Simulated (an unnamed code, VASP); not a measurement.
**Al2O3 (amorphous Al2O3): VASP beside the unnamed code**

Wanted: the spread between two codes on one cell, functional and k mesh. Of the first pair: The structure shown is the start of the unnamed-code relaxation below; VASP solves that cell, so the two are compared at the walk's first step.

Method: plane waves, with VASP 6.6.1 beside it; PBE, in the unnamed code.

## (1) The structure

The cell holds 155 atoms: 62 Al and 93 O. Its edges and angles: a = 12.259 Å, b = 12.259 Å, c = 12.259 Å, α = 90.0°, β = 90.0°, γ = 90.0°. As first built, before any earlier steps moved the atoms or strained the cell (in the runner's words): 155 atoms (62 Al, 93 O) placed at random at 2.85 g/cm^3, melted at 5000 K for 10 ps at fixed volume with the Morse and Coulomb pair potential with partial charges (Pedone, Malavasi, Menziani, Cormack and Segre, J. Phys. Chem. B 110, 11780 (2006)). Quenched from 5000 K to 300 K at 20 K/ps and fixed volume, held 5 ps, then minimised at fixed cell. The cell carries charge −1.

## (2) the unnamed code: relaxation, PBE

The unnamed code runs on its PAW soft_1 files.

The two programs are compared at the cell with which this relaxation starts, whose forces are those of its first step.

Contents of input.yaml:

```yaml
crystal:
  lattice:
    - [12.2588, 0.0, 0.0]
    - [0.0, 12.2588, 0.0]
    - [0.0, 0.0, 12.2588]
  atoms:
    - { symbol: Al, position: [0.92869, 0.99816, 0.36978] }
    - { symbol: Al, position: [0.4026, 0.78045, 0.8988] }
    - { symbol: Al, position: [0.02171, 0.52931, 0.24255] }
    - { symbol: Al, position: [0.87231, 0.35062, 0.64956] }
    - { symbol: Al, position: [0.23771, 0.6286, 0.01967] }
    - { symbol: Al, position: [0.0627, 0.32493, 0.38711] }
    - { symbol: Al, position: [0.94038, 0.19057, 0.17963] }
    - { symbol: Al, position: [0.88424, 0.82713, 0.57783] }
    - { symbol: Al, position: [0.7329, 0.60158, 0.96867] }
    - { symbol: Al, position: [0.84192, 0.59955, 0.77053] }
    - { symbol: Al, position: [0.51223, 0.05997, 0.71225] }
    - { symbol: Al, position: [0.98775, 0.58345, 0.98887] }
    - { symbol: Al, position: [0.81122, 0.60675, 0.20529] }
    - { symbol: Al, position: [0.08583, 0.24063, 0.64351] }
    - { symbol: Al, position: [0.3664, 0.55907, 0.37847] }
    - { symbol: Al, position: [0.13998, 0.09781, 0.22155] }
    - { symbol: Al, position: [0.07107, 0.4653, 0.78276] }
    - { symbol: Al, position: [0.32497, 0.21407, 0.66077] }
    - { symbol: Al, position: [0.90163, 0.09549, 0.9348] }
    - { symbol: Al, position: [0.29998, 0.99377, 0.56945] }
    - { symbol: Al, position: [0.63996, 0.4295, 0.171] }
    - { symbol: Al, position: [0.87509, 0.50537, 0.45455] }
    - { symbol: Al, position: [0.78918, 0.02328, 0.17674] }
    - { symbol: Al, position: [0.51582, 0.33656, 0.65384] }
    - { symbol: Al, position: [0.40931, 0.75057, 0.19894] }
    - { symbol: Al, position: [0.67832, 0.20159, 0.24318] }
    - { symbol: Al, position: [0.13355, 0.84958, 0.70201] }
    - { symbol: Al, position: [0.52833, 0.9787, 0.20161] }
    - { symbol: Al, position: [0.24173, 0.37002, 0.21089] }
    - { symbol: Al, position: [0.2648, 0.6153, 0.77814] }
[... 119 atom lines left out ...]
    - { symbol: O, position: [0.21113, 0.04608, 0.10451] }
    - { symbol: O, position: [0.43222, 0.78974, 0.76101] }
    - { symbol: O, position: [0.41781, 0.35911, 0.8952] }
    - { symbol: O, position: [0.88165, 0.07419, 0.0774] }
    - { symbol: O, position: [0.82816, 0.95486, 0.63331] }
    - { symbol: O, position: [0.66074, 0.07575, 0.75012] }
total_charge: -1
kpoints:
  mp_grid: { grid: [1, 1, 1] }
hamiltonian:
  xc: pbe
  pseudopotentials: { kind: paw, paw: { folder: soft_1 } }
scf:
  occupations: { method: fermi_dirac, width: 0.01 }
  lower_state_search: "off"
output:
  forces: true
magnetization:
  spin_polarized: true
  initial_magnetization: 1
relax:
  f_tol: 0.05
  max_steps: 90
```

Launch:

```bash
> dft run input.yaml --threads 4 --pin off --max-ram 8192MiB --backend cpu --events-out ev --progress --plain --runs-dir out
```

Numbers of over 12 decimals in the logs are rounded to 6 here.

Output:

```text
Engine: dft, aarch64-unknown-linux-gnu
Pseudopotentials: kind: paw
Pseudopotential: Al, paw, valence charge 3, recommended cutoff 420 eV (normal), soft_1/Al.paw
Pseudopotential: O, paw, valence charge 6, recommended cutoff 420 eV (normal), soft_1/O.paw
Functional definition: PBE
  parameter kappa = 0.804
  parameter beta = 0.066725
  exchange = pbe_x(kappa = kappa, mu = beta*pi^2/3)
  correlation = pbe_c(beta = beta)
Crystal: 155 atoms, lattice volume = 1842.230 Å³
Basis set: ecut = 420 eV, 36041 PW (Γ), exchange–correlation on 180×180×180 points (8 copies of the dense FFT grid, shifted against one another)
Bands: 528, of which v1, the nominal top of the filled ones, is band 373 counted from 1 (372 counted from 0)
Symmetry: 1 space group operations
Space group: P1 (ITA 1), of the structure as read, at distance tolerance 1.2e-4 Å
Magnetic group: BNS 1.1 (UNI 1), of the structure as read, at distance tolerance 1.2e-4 Å
k-points: 1
Non-local potential: Al, projectors of the file, l = 0: 2, l = 1: 2, l = 2: 1
Non-local potential: O, projectors of the file, l = 0: 2, l = 1: 2, l = 2: 1
PAW form: soft (Blöchl's): semilocal exchange-correlation on the pseudo side does not see the compensation charge
PAW one-centre angular grid: Al, 110 points (default); XC on 64 Gauss nodes
PAW one-centre angular grid: O, 110 points (default); XC on 64 Gauss nodes
Initial density: superposition of atomic densities (chi_scale 0.1, normalization cell, long waves kept (reshape's long-wave potential 0.07 eV rms))
Starting moments: Σ|m| = 1 μB on 155 of 155 sites
Initial wavefunctions: pseudopotential atomic-orbital guess
Functional: x = pbe(κ = 0.804, μ = 0.219515), c = pbe(β = 0.066725)
SCF iter   1: F=—  HF=-86377.834468 eV  |F-HF|=—  |Δ(HF+E_count)|=         —  Δρ=6.09e-2 (↑6.04e-2 ↓6.09e-2)  dr2=2.82e2  dr2_m=1.83e-3  M=1.000 μB ∫|m|=1.002 μB  β_m=1.00  ethr=3.10e-3  ⟨swp⟩=6.0  Hψ=4096  notcnv=0  defer=232
preconditioner: auto → Resta (q_TF=auto, 2.346 Å⁻¹)  ε∞=3.0  [insulator: Δε(μ)=1.308 eV  Ē_g=16.597 eV  σ=0.010 eV  W_gap=1.00  n_scr=388 (ndim 8)  ℏωp=23.6 eV  f_vac=0.033  D(μ)=0.00/eV (n_scr^D=0)  ε∞_Penn≈3.0]
spin=Collinear: Resta preconditioning applied to the charge; magnetization (m = ρ↑ − ρ↓) channel mixes plain (no charge-response kernel on spin).
SCF iter   2: F=—  HF=-86316.399297 eV  |F-HF|=—  |Δ(HF+E_count)|=         —  Δρ=2.63e-2 (↑2.62e-2 ↓2.63e-2)  dr2=6.11e1  dr2_m=4.62e-4  M=0.594 μB ∫|m|=0.630 μB  β_m=0.30  ethr=3.10e-3  ⟨swp⟩=2.0  Hψ=1972  notcnv=0  defer=300
Mixer restart at iter 2: flushing history
SCF iter   3: F=—  HF=-86305.541449 eV  |F-HF|=—  |Δ(HF+E_count)|=    1.09e1  Δρ=1.71e-2 (↑1.71e-2 ↓1.70e-2)  dr2=2.13e1  dr2_m=3.90e-4  M=0.580 μB ∫|m|=0.606 μB  β_m=0.30  ethr=3.10e-3  ⟨swp⟩=2.5  Hψ=1589  notcnv=0  defer=300
SCF iter   4: F=—  HF=-86301.892370 eV  |F-HF|=—  |Δ(HF+E_count)|=    3.65e0  Δρ=1.03e-2 (↑1.03e-2 ↓1.01e-2)  dr2=3.90e0  dr2_m=2.19e-4  M=0.578 μB ∫|m|=0.603 μB  β_m=0.30  ethr=2.86e-3  ⟨swp⟩=3.0  Hψ=1672  notcnv=0  defer=300
SCF iter   5: F=—  HF=-86301.848199 eV  |F-HF|=—  |Δ(HF+E_count)|=   4.42e-2  Δρ=1.39e-3 (↑1.35e-3 ↓1.39e-3)  dr2=1.11e-1  dr2_m=1.18e-4  M=0.533 μB ∫|m|=0.561 μB  β_m=0.30  ethr=5.24e-4  ⟨swp⟩=4.5  Hψ=1616  notcnv=0  defer=299
SCF iter   6: F=—  HF=-86301.897442 eV  |F-HF|=—  |Δ(HF+E_count)|=   4.92e-2  Δρ=1.04e-3 (↑1.02e-3 ↓1.04e-3)  dr2=5.68e-2  dr2_m=5.70e-5  M=0.529 μB ∫|m|=0.557 μB  β_m=0.30  ethr=1.49e-5  ⟨swp⟩=2.0  Hψ=814  notcnv=0  defer=299
SCF iter   7: F=—  HF=-86301.966608 eV  |F-HF|=—  |Δ(HF+E_count)|=   6.92e-2  Δρ=2.94e-4 (↑2.74e-4 ↓2.94e-4)  dr2=7.74e-3  dr2_m=4.05e-5  M=0.491 μB ∫|m|=0.519 μB  β_m=0.30  ethr=7.63e-6  ⟨swp⟩=3.0  Hψ=1610  notcnv=0  defer=299
Mixer restart at iter 7: flushing history
spin-set hold released at iteration 7 (site moments contracting): the magnetisation degrees of freedom join the quasi-Newton model from the next iteration; the mixer history was flushed
SCF iter   8: F=—  HF=-86301.969775 eV  |F-HF|=—  |Δ(HF+E_count)|=   3.17e-3  Δρ=2.12e-4 (↑1.95e-4 ↓2.12e-4)  dr2=4.78e-3  dr2_m=2.43e-5  M=0.480 μB ∫|m|=0.507 μB  β_m=0.65  ethr=1.04e-6  ⟨swp⟩=2.0  Hψ=770  notcnv=0  defer=299
SCF iter   9: F=—  HF=-86301.976507 eV  |F-HF|=—  |Δ(HF+E_count)|=   6.73e-3  Δρ=9.57e-5 (↑9.57e-5 ↓9.34e-5)  dr2=8.39e-4  dr2_m=4.76e-6  M=0.430 μB ∫|m|=0.454 μB  β_m=0.63  ethr=6.42e-7  ⟨swp⟩=2.5  Hψ=1323  notcnv=0  defer=299
SCF iter  10: F=—  HF=-86301.977267 eV  |F-HF|=—  |Δ(HF+E_count)|=   7.61e-4  Δρ=3.44e-5 (↑3.44e-5 ↓2.77e-5)  dr2=5.62e-5  dr2_m=4.13e-6  M=0.391 μB ∫|m|=0.412 μB  β_m=0.77  ethr=1.13e-7  ⟨swp⟩=2.5  Hψ=1353  notcnv=0  defer=299
iter 11 did not close the SCF: its close was put off for a magnetic moment that had not settled (scf_convergence_deferred on its scf_iter line)
[...]
- { symbol: Al, position: [0.546439, 0.233709, 0.421594] }
    - { symbol: Al, position: [0.250894, 0.206050, 0.423671] }
    - { symbol: Al, position: [0.128071, 0.094616, 0.800532] }
    - { symbol: Al, position: [0.113836, 0.838816, 0.469456] }
    - { symbol: Al, position: [0.168805, 0.157388, 0.0067535] }
    - { symbol: Al, position: [0.052167, 0.353661, 0.042172] }
    - { symbol: Al, position: [0.274727, 0.476747, 0.597025] }
    - { symbol: Al, position: [0.325703, 0.961913, 0.075683] }
    - { symbol: Al, position: [0.314168, 0.960859, 0.329905] }
    - { symbol: Al, position: [0.215586, 0.733221, 0.271099] }
    - { symbol: Al, position: [0.059285, 0.649514, 0.640230] }
    - { symbol: Al, position: [0.530536, 0.974053, 0.477374] }
    - { symbol: Al, position: [0.489363, 0.588409, 0.619400] }
    - { symbol: Al, position: [0.720021, 0.674808, 0.560265] }
    - { symbol: O, position: [0.548352, 0.938825, 0.621960] }
    - { symbol: O, position: [0.353555, 0.582695, 0.665312] }
    - { symbol: O, position: [0.727781, 0.544271, 0.494538] }
    - { symbol: O, position: [0.333578, 0.882974, 0.201429] }
    - { symbol: O, position: [0.874717, 0.360556, 0.500910] }
    - { symbol: O, position: [0.189308, 0.857923, 0.345763] }
    - { symbol: O, position: [0.482495, 0.552602, 0.472820] }
    - { symbol: O, position: [0.562238, 0.349792, 0.512244] }
    - { symbol: O, position: [0.701783, 0.248430, 0.383723] }
    - { symbol: O, position: [0.196706, 0.215464, 0.731438] }
    - { symbol: O, position: [0.018332, 0.449110, 0.932761] }
    - { symbol: O, position: [0.551721, 0.111331, 0.492005] }
    - { symbol: O, position: [0.536260, 0.831386, 0.190677] }
    - { symbol: O, position: [0.606442, 0.902927, 0.379990] }
    - { symbol: O, position: [0.862787, 0.997131, 0.843080] }
    - { symbol: O, position: [0.619785, 0.471310, 0.302266] }
    - { symbol: O, position: [0.185954, 0.293874, 0.321402] }
    - { symbol: O, position: [0.823019, 0.928396, 0.287632] }
    - { symbol: O, position: [0.890779, 0.106710, 0.468783] }
    - { symbol: O, position: [0.116551, 0.263720, 0.506067] }
    - { symbol: O, position: [0.346092, 0.474104, 0.257720] }
    - { symbol: O, position: [0.049451, 0.463782, 0.377589] }
    - { symbol: O, position: [0.278059, 0.134735, 0.546602] }
    - { symbol: O, position: [0.429030, 0.049718, 0.281280] }
[...]
- { symbol: O, position: [0.321021, 0.662520, 0.904320] }
    - { symbol: O, position: [0.105888, 0.655607, 0.989385] }
    - { symbol: O, position: [0.211089, 0.045889, 0.104506] }
    - { symbol: O, position: [0.431772, 0.790411, 0.760922] }
    - { symbol: O, position: [0.417420, 0.358647, 0.895003] }
    - { symbol: O, position: [0.882279, 0.073853, 0.077418] }
    - { symbol: O, position: [0.828196, 0.954994, 0.633531] }
    - { symbol: O, position: [0.660642, 0.075807, 0.750289] }
```

Elapsed: 5.4 min, on 4 threads of Arm Neoverse V1, shared host; peak memory 4.6 GiB.

In the SCF lines HF is the Harris–Foulkes energy and dr2 the Hartree energy of the density residual, in eV; the loop may stop once dr2 is under the threshold and the program's other checks hold. Hψ counts applications of the Hamiltonian.

## (3) VASP: single point, PBE, start cell, pair 1

The same cell, functional, mesh and smearing now go to VASP, with its own data sets.

Lines of VASP's logs that name or quote its potential files are left out.

Contents of INCAR:

```
SYSTEM = Al2O3
PREC = Accurate
ENCUT = 520
EDIFF = 1E-06
NELM = 200
ISMEAR = -1
SIGMA = 0.01
LREAL = Auto
ALGO = Normal
GGA = PE
NELECT = 745
NBANDS = 481
ISPIN = 2
MAGMOM = 0 0 0 0 0 0 0 0 0 0 0 0 0 0 0 0 0 0 0 0 0 0 0 0 0 0 0 0 0 0 0 0 0 0 0 0 0 0 0 0 0 0 0 0 0 0 0 0 0 0 0 0 0 0 0 0 0 0 0 0 0 0 0 0 0 0 0 0 0 0 0 0 0 0 0 0 0 0 0 0 0 0 0 0 0 0 0 0 0 0 0 0 0 0 0 0 0 0 0 0 0 0 0 0 0 0 0 0 0 0 0 0 0 0 0 0 0 0 0 0 0 0 0 0 0 0 0 0 0 0 0 0 0 0 0 0 0 0 0 0 0 0 0 0 0 0 0 0 0 0 0 0 0 0 0
LORBIT = 11
LWAVE = .FALSE.
LCHARG = .FALSE.
ISIF = 2
LASPH = .TRUE.
GGA_COMPAT = .FALSE.
```

Contents of POSCAR:

```
Al2O3
1.0
   12.2588000000      0.0000000000      0.0000000000
    0.0000000000     12.2588000000      0.0000000000
    0.0000000000      0.0000000000     12.2588000000
Al O
62 93
Direct
    0.9286879629      0.9981564264      0.3697833393
    0.4026005808      0.7804515940      0.8987992299
    0.0217068555      0.5293095572      0.2425522890
    0.8723121350      0.3506215943      0.6495578686
    0.2377067902      0.6286014944      0.0196675042
    0.0626978171      0.3249339250      0.3871096682
    0.9403775247      0.1905733024      0.1796260645
    0.8842382615      0.8271282670      0.5778298039
    0.7329020785      0.6015760107      0.9686674063
    0.8419176428      0.5995529742      0.7705321891
    0.5122279505      0.0599732437      0.7122475283
    0.9877475773      0.5834502561      0.9888732992
    0.8112213267      0.6067478057      0.2052892616
    0.0858322185      0.2406271413      0.6435132313
    0.3663980161      0.5590677717      0.3784709760
    0.1399810748      0.0978072895      0.2215469703
    0.0710673149      0.4652983979      0.7827601397
    0.3249665546      0.2140666297      0.6607661435
    0.9016298496      0.0954905864      0.9347978595
    0.2999804222      0.9937677424      0.5694521487
    0.6399566026      0.4295037035      0.1710036871
    0.8750938102      0.5053675727      0.4545469377
    0.7891800176      0.0232812347      0.1767383431
    0.5158172089      0.3365582276      0.6538405064
    0.4093059680      0.7505710184      0.1989428003
    0.6783208797      0.2015939570      0.2431804092
    0.1335530394      0.8495774464      0.7020099847
    0.5283306686      0.9787010148      0.2016102718
    0.2417283910      0.3700199041      0.2108933990
    0.2647975332      0.6152967664      0.7781430483
[... 119 atom lines left out ...]
    0.2111299638      0.0460811825      0.1045126766
    0.4322201194      0.7897428786      0.7610124971
    0.4178059843      0.3591134532      0.8952018142
    0.8816523640      0.0741916011      0.0773974614
    0.8281561001      0.9548569191      0.6333083173
    0.6607416713      0.0757496655      0.7501223611
```

Contents of KPOINTS:

```
Automatic mesh
0
Gamma
1 1 1
0 0 0
```

The projector-augmented-wave data sets are Al and O (PBE family, release 64).

Launch:

```bash
> export OMP_NUM_THREADS=3
> mpirun -np 1 vasp_gam
```

Output:

```text
[banner, memory and clock lines left out]
running    1 mpi-ranks, on    1 nodes
[...]
Offloading initialized ...    1 GPUs detected
[...]
LDA part: xc-table for (Slater+PW92), standard interpolation
 POSCAR, INCAR and KPOINTS ok, starting setup
[...]
entering main loop
       N       E                     dE             d eps       ncg     rms          rms(c)
DAV:   1     0.639706350741E+04    0.63971E+04   -0.43190E+05  1956   0.151E+03
DAV:   2    -0.703918841749E+03   -0.71010E+04   -0.68618E+04  2366   0.359E+02
DAV:   3    -0.128841279673E+04   -0.58449E+03   -0.58017E+03  2280   0.109E+02
DAV:   4    -0.130019934358E+04   -0.11787E+02   -0.11734E+02  2288   0.169E+01
DAV:   5    -0.130044502294E+04   -0.24568E+00   -0.24526E+00  2296   0.236E+00BRMIX: very serious problems
 the old and the new charge density differ
 old charge density:   744.00000 new  745.00000
    0.765E+01
DAV:   6    -0.113398798791E+04    0.16646E+03   -0.72242E+02  2168   0.368E+01    0.274E+01
DAV:   7    -0.113341187719E+04    0.57611E+00   -0.16718E+01  2256   0.632E+00    0.148E+01
DAV:   8    -0.113279170736E+04    0.62017E+00   -0.23463E+00  2280   0.344E+00    0.501E+00
DAV:   9    -0.113284950193E+04   -0.57795E-01   -0.62552E-01  2304   0.178E+00    0.133E+00
[...]
DAV:  18    -0.113291390315E+04   -0.25517E-05   -0.16205E-05  2080   0.734E-03    0.772E-03
DAV:  19    -0.113291390709E+04   -0.39428E-05   -0.78908E-06  2008   0.581E-03    0.399E-03
DAV:  20    -0.113291390791E+04   -0.81455E-06   -0.17221E-06  1472   0.357E-03
   1 F= -.11329139E+04 E0= -.11329070E+04  d E =-.138629E-01  mag=     0.0006
```

Parts of OUTCAR (step 3):

```text
 magnetization (x)
# of ion       s       p       d       tot
------------------------------------------
    1        0.000   0.000   0.000   0.000
    2        0.000   0.000   0.000   0.000
    3        0.000   0.000   0.000   0.000
    4        0.000   0.000   0.000   0.000
    5        0.000   0.000   0.000   0.000
    6        0.000   0.000   0.000   0.000
    7        0.000   0.000   0.000   0.000
    8        0.000   0.000   0.000   0.000
    9        0.000   0.000   0.000   0.000
   10        0.000   0.000   0.000   0.000
   11        0.000   0.000   0.000   0.000
   12        0.000   0.000   0.000   0.000
   13        0.000   0.000   0.000   0.000
[...]
--------------------------------------------------
tot          0.000  -0.000   0.000   0.000

[... 1 further part left out ...]
```

The run ends at a pressure of 0.32 GPa, with forces up to 0.22 eV/Å.

(Part 1 of 2 ends here.)

[Lines on the potential files, build, host, timing and source positions are cut from VASP's logs without a mark.]

[Logs are printed without paths, hosts, clocks, repeated set-up lines and the standing remarks that a program may print on its own settings, such as how far it seeks lower states.]

[Hosts, paths, dates, database ids (printed as entryN), source tags and the programs' standing remarks are cut or masked in the printed files.]

[VASP runs that did not converge can be left out without a line of their own.]
